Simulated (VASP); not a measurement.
**TePd: equation of state with LDA**

The system is TePd.

```xyz
4
Lattice="4.1341 0.0000 0.0000 -2.0670 3.5802 0.0000 0.0000 0.0000 5.5569" Properties=species:S:1:pos:R:3 pbc="T T T"
Te    2.0670    1.1934    4.1677
Te    0.0000    2.3868    1.3892
Pd    0.0000    0.0000    2.7784
Pd    4.1341    0.0000    0.0000
```

- Program: VASP 6.6.1
- Task: equation of state
- Functional: LDA
- Potentials or basis: VASP PAW LDA potentials, release 64 (Te, Pd)
- Cutoff: 520 eV
- k mesh: 6 × 6 × 4
- Occupations: fermi-dirac, width 0.05 eV
- Spin: no spin polarisation
- Ladder: gaps
- Further INCAR settings: ALGO = Normal; EDIFF = 1e-06

```json
{"Equilibrium volume": "20.55 Å³/atom", "Bulk modulus at fixed shape and positions": "125 GPa", "Pressure derivative of the bulk modulus": "5.2 (rough: it moves with the points fitted)"}
```

Energy against volume, from the lowest point:
```
volume (Å³/atom)  energy (meV/atom)
          19.739              13.71
          20.150               3.23
          20.562               0.00
          20.973               3.18
          21.384              12.03
```


Caveat: the cell was scaled at fixed shape and fractional positions, which overstates the stiffness of a crystal with free parameters, most of all of layers and chains. The run has no spin-orbit coupling, so splittings on Te are missing.

Cost: the LDA equation of state behind this (4 atoms in its input) needed 1.7 min (wall time) on 2 MPI ranks of Intel Xeon Platinum 8488C (Sapphire Rapids). Command: `mpirun -np 2 vasp_std > vasp.out`. The host was shared, so the time is rough.
